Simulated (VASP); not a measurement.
# A VASP study of PW (PBEsol): structure first, properties next, part 4 of 4

How well does PBEsol reproduce what experiment finds for PW? The cell is relaxed first, and properties follow on it. The start is a cell from a database of measured crystal structures.

VASP 6.6.1; PBEsol; plane waves and PAW (P, W).

Still holding for the runs below: Spin-orbit coupling is off here; with elements this heavy it splits and shifts levels by tenths of an eV or more.

So far. Step 5 (Bands along the symmetry lines (PBEsol)): There is no gap at this level. Step 6 (Total and projected DOS (PBEsol)): The finer mesh and the other smearing move the Fermi level by +0.02 eV from the 5×8×5 run, a small shift, which tests the Fermi level alone. Of the states within 0.3 eV of the Fermi level, the largest shares in the PAW spheres are W d 70 %. The rest lies in smaller channels or between the spheres. The relaxed cell has a, b, c = 5.682, 3.220, 6.224 Å (conventional setting).

## Step 7: Optical spectrum (PBEsol)

LOPTICS sums transitions from filled to empty bands. NBANDS is raised for it.

INCAR reads:

```
SYSTEM = PW
PREC = Accurate
ENCUT = 400
EDIFF = 1E-06
NELM = 100
ISMEAR = 0
SIGMA = 0.05
LREAL = .FALSE.
ALGO = Normal
GGA = PS
NBANDS = 86
LASPH = .TRUE.
LORBIT = 11
LWAVE = .FALSE.
LCHARG = .FALSE.
KPAR = 4
LOPTICS = .TRUE.
NEDOS = 1500
CSHIFT = 0.1
```

POSCAR reads:

```
PW
1.0
    5.6824651859      0.0000000000      0.0000000000
    0.0000000000      3.2196163211      0.0000000000
    0.0000000000      0.0000000000      6.2242241985
P W
4 4
Direct
    0.8191959534      0.7500000000      0.5645695826
    0.1808040466      0.2500000000      0.4354304174
    0.6808040466      0.2500000000      0.0645695826
    0.3191959534      0.7500000000      0.9354304174
    0.9869603303      0.7500000000      0.1879494890
    0.0130396697      0.2500000000      0.8120505110
    0.5130396697      0.2500000000      0.6879494890
    0.4869603303      0.7500000000      0.3120505110
```

KPOINTS reads:

```
Automatic mesh
0
Gamma
7 12 7
0 0 0
```

PAW data sets: P and W (PBE family, release 64).

The run is started by

```sh
$ mpirun -np 4 vasp_std
```

Output:

```text
[... set-up lines as in an earlier step ...]
 entering main loop
       N       E                     dE             d eps       ncg     rms          rms(c)
DAV:   1     0.119419772057E+03    0.11942E+03   -0.13677E+04 19264   0.372E+02
DAV:   2    -0.770873954192E+02   -0.19651E+03   -0.17833E+03 22986   0.119E+02
DAV:   3    -0.857232017843E+02   -0.86358E+01   -0.84711E+01 23536   0.223E+01
DAV:   4    -0.857682939836E+02   -0.45092E-01   -0.45073E-01 22704   0.185E+00
DAV:   5    -0.857685126576E+02   -0.21867E-03   -0.21867E-03 23160   0.130E-01    0.524E+01
DAV:   6    -0.827567573611E+02    0.30118E+01   -0.78860E-01 27096   0.458E+00    0.219E+01
DAV:   7    -0.823042453741E+02    0.45251E+00   -0.63283E-01 21500   0.201E+00    0.824E+00
DAV:   8    -0.822626766168E+02    0.41569E-01   -0.10419E-01 23248   0.682E-01    0.106E+00
DAV:   9    -0.822588421313E+02    0.38345E-02   -0.26573E-03 22364   0.196E-01    0.882E-01
DAV:  10    -0.822587863925E+02    0.55739E-04   -0.16411E-03 23760   0.952E-02    0.358E-01
DAV:  11    -0.822585832684E+02    0.20312E-03   -0.26976E-04 21620   0.386E-02    0.100E-01
DAV:  12    -0.822585869474E+02   -0.36790E-05   -0.17028E-05 22696   0.942E-03    0.452E-02
DAV:  13    -0.822585847271E+02    0.22203E-05   -0.23302E-06 21682   0.398E-03    0.785E-03
DAV:  14    -0.822585843674E+02    0.35971E-06   -0.20257E-07 11656   0.102E-03
   1 F= -.82258584E+02 E0= -.82256762E+02  d E =-.364374E-02
 optical routines
 imaginary and real dielectric function
 recalculating local potential from charge density
 direction            1
 direction            2
 direction            3
```

It took 1.7 min on 4 MPI ranks of Intel Xeon 6975P-C (Granite Rapids), shared host; peak memory 3.7 GiB; 6.8 min of CPU time.

Parts of OUTCAR (step 7):

```text
   k-points           NKPTS =    112   k-points in BZ     NKDIM =    112   number of bands    NBANDS=     86

   NELECT =      44.0000    total number of electrons

 E-fermi :   9.5333

 k-point     1 :       0.0000    0.0000    0.0000
  band No.  band energies     occupation
    ...
     19       8.4388      2.00000
     20       8.5883      2.00000
     21       8.6023      2.00000
     22       8.8141      2.00000
     23       9.0624      2.00000
     24      10.0599      0.00000
     25      10.4787      0.00000
     26      10.6970      0.00000
     27      10.9131      0.00000
     28      11.3200      0.00000
    ...

  Total       -0.1047866      0.1108388      0.0062475      0.0000000      0.0000000      0.0000000
  in kB       -1.4743142      1.5594668      0.0879009      0.0000000      0.0000000      0.0000000
  external PRESSURE =       0.0576845 kB  Pullay stress =       0.0000000 kB

 POSITION                                       TOTAL-FORCE (eV/Angst)
 -----------------------------------------------------------------------------------
      4.65505      2.41471      3.51401        -0.035530      0.000000      0.000753
      1.02741      0.80490      2.71022         0.035530      0.000000     -0.000753
      3.86865      0.80490      0.40190         0.035530      0.000000      0.000753
      1.81382      2.41471      5.82233        -0.035530      0.000000     -0.000753
      5.60837      2.41471      1.16984        -0.023296      0.000000      0.008354
      0.07410      0.80490      5.05438         0.023296     -0.000000     -0.008354
      2.91533      0.80490      4.28195         0.023296     -0.000000      0.008354
      2.76714      2.41471      1.94227        -0.023296      0.000000     -0.008354
 -----------------------------------------------------------------------------------
    total drift:                                0.000000     -0.000000      0.000000

  FREE ENERGIE OF THE ION-ELECTRON SYSTEM (eV)
  ---------------------------------------------------
  free  energy   TOTEN  =       -82.2585843674 eV

  energy  without entropy=      -82.2549406297  energy(sigma->0) =      -82.25676250

 plasma frequency squared (from intraband transitions) (eV^2)
  --------------------------------------------------------------------------------------
      20.554      -0.000       0.000
       0.000      10.929       0.000
       0.000       0.000       8.040

[... 8 parts as in an earlier step ...]

[... 8 further parts left out ...]
```

These are independent-particle spectra without excitons or local fields, and fine structure depends on the mesh and on CSHIFT. The intraband (Drude) part is not in this spectrum.

This step gave:

```yaml
bands: 86
free_energy_toten: -82.2586 eV
energy_at_zero_smearing: -82.2568 eV
fermi_energy: 9.533 eV
pressure: 0.005768 GPa
```

The imaginary dielectric function has structure finer than the step of the table below, so its rows give means over 1 eV, whole bins alone (the curve runs from 0 to 25.0 eV). Peaks (eV: height): xx 0.9: 38.4, 5.9: 17.3; yy 0.1: 60.8, 0.6: 43.5; zz 0.5: 32.8, 1.1: 34.7.

Table of imaginary dielectric function by photon energy; means over each step:

```csv
photon energy (eV),xx,yy,zz
1,35.0,30.2,29.9
2,23.4,22.2,25.3
3,14.7,15.8,20.5
4,12.9,13.7,17.2
5,14.9,13.1,13.5
6,16.2,13.3,12.7
7,15.2,12.2,13.7
8,10.2,9.90,12.2
9,6.17,7.43,7.67
10,4.92,5.30,4.82
11,3.37,3.68,3.54
12,2.49,2.63,2.49
13,2.02,2.27,1.97
14,1.52,2.02,1.57
15,1.17,1.41,1.16
16,0.830,0.990,0.816
17,0.639,0.807,0.682
18,0.503,0.647,0.586
19,0.386,0.500,0.428
20,0.332,0.408,0.327
21,0.298,0.340,0.290
22,0.281,0.299,0.274
23,0.278,0.271,0.259
24,0.253,0.249,0.249
```

The real dielectric function by photon energy:

```csv
photon energy (eV),xx,yy,zz
0.0,69.6,147,64.3
0.5,52.4,49.1,47.9
1.0,25.6,18.9,34.3
1.5,12.2,16.2,20.5
2.0,8.53,13.3,11.3
2.5,4.82,5.72,9.99
3.0,6.14,5.39,8.43
3.5,5.98,6.03,5.30
4.0,8.33,4.51,3.19
4.5,7.03,4.15,1.24
5.0,6.05,4.71,1.95
5.5,4.62,3.26,1.32
6.0,1.72,1.13,1.74
6.5,-0.0941,0.0878,1.71
7.0,-3.01,-0.672,-0.633
7.5,-5.72,-2.69,-2.76
8.0,-7.04,-3.57,-4.31
8.5,-6.21,-3.85,-6.42
9.0,-4.99,-4.16,-6.60
9.5,-4.89,-4.48,-5.76
10.0,-4.64,-4.13,-5.28
10.5,-4.52,-4.08,-4.56
11.0,-4.31,-3.78,-4.38
11.5,-3.64,-3.46,-3.91
12.0,-3.12,-2.99,-3.60
12.5,-2.95,-2.61,-3.16
13.0,-2.94,-2.37,-2.83
13.5,-2.58,-2.23,-2.64
14.0,-2.32,-2.20,-2.50
14.5,-2.23,-2.32,-2.33
15.0,-1.98,-1.95,-2.06
15.5,-1.87,-1.97,-1.96
16.0,-1.67,-1.64,-1.71
16.5,-1.46,-1.49,-1.46
17.0,-1.29,-1.25,-1.30
17.5,-1.18,-1.19,-1.20
18.0,-1.03,-1.11,-1.09
18.5,-0.910,-0.954,-1.01
19.0,-0.806,-0.858,-0.910
19.5,-0.675,-0.733,-0.767
20.0,-0.546,-0.641,-0.661
20.5,-0.477,-0.537,-0.535
21.0,-0.409,-0.469,-0.440
21.5,-0.312,-0.382,-0.368
22.0,-0.239,-0.303,-0.303
22.5,-0.185,-0.232,-0.232
23.0,-0.177,-0.201,-0.195
23.5,-0.116,-0.123,-0.126
24.0,-0.0518,-0.0535,-0.0866
24.5,-0.0135,-0.0178,-0.0525
```

## Step 8: Results

```
relaxed volume                            : 14.23 Å³/atom
relaxed conventional cell a, b, c         : 5.682, 3.220, 6.224 Å
space group after relaxing, within 0.02 Å : Pnma (No. 62)
band gap                                  : none, a metal
DOS at the Fermi level                    : 3.42 states/eV/cell
```

What this shows: With PBEsol, PW relaxes to 14.23 Å³/atom in space group Pnma (held by the symmetry of the run) and comes out as a metal. Against the listed cell the volume lies -1.1 % (a -0.6 %, b -0.6 %, c +0.1 %). Bands along the symmetry lines (PBEsol): Of the bands kept, 4 cross the Fermi level on this path. Spin-orbit coupling is left out, and with elements this heavy it would split and shift bands near the Fermi level. No search among competing phases was made, and a listed structure need not be the one stable at ambient conditions. All values are for a static lattice at zero temperature.

Comparison with the measured values:

| quantity | measured | PBEsol |
| --- | --- | --- |
| lattice constant a (Å) | 5.722 | 5.682 (-0.7 %) |
| lattice constant b (Å) | 3.243 | 3.220 (-0.7 %) |
| lattice constant c (Å) | 6.211 | 6.224 (+0.2 %) |

Measured values from arxiv:2009.07849 (2020).

How well it matches: The lattice constant a is off by -0.7 %: good agreement. The lattice constant b is off by -0.7 %: fair agreement. The lattice constant c is off by +0.2 %: good agreement. The grades are ours: good and fair within 0.7 and 1.5 % for the lattice constant a, 0.7 and 1.5 % for the lattice constant b and 0.8 and 2 % for the lattice constant c. For lattice constants the calculation has a static lattice, without zero-point motion or thermal expansion (measured at up to 300 K).

[Lines on the potential files, build, host, timing and source positions are cut from VASP's logs without a mark.]

[Logs are printed without paths, hosts, clocks, repeated set-up lines and the standing remarks that a program may print on its own settings, such as how far it seeks lower states.]

[Hosts, paths, dates, database ids (printed as entryN), source tags and the programs' standing remarks are cut or masked in the printed files.]

[A measured line is paired with the nearest computed mode of its activity, which favours agreement.]

[In band tables of VASP the shares of atoms and orbitals are scaled to a sum of 1 inside the atoms' spheres.]
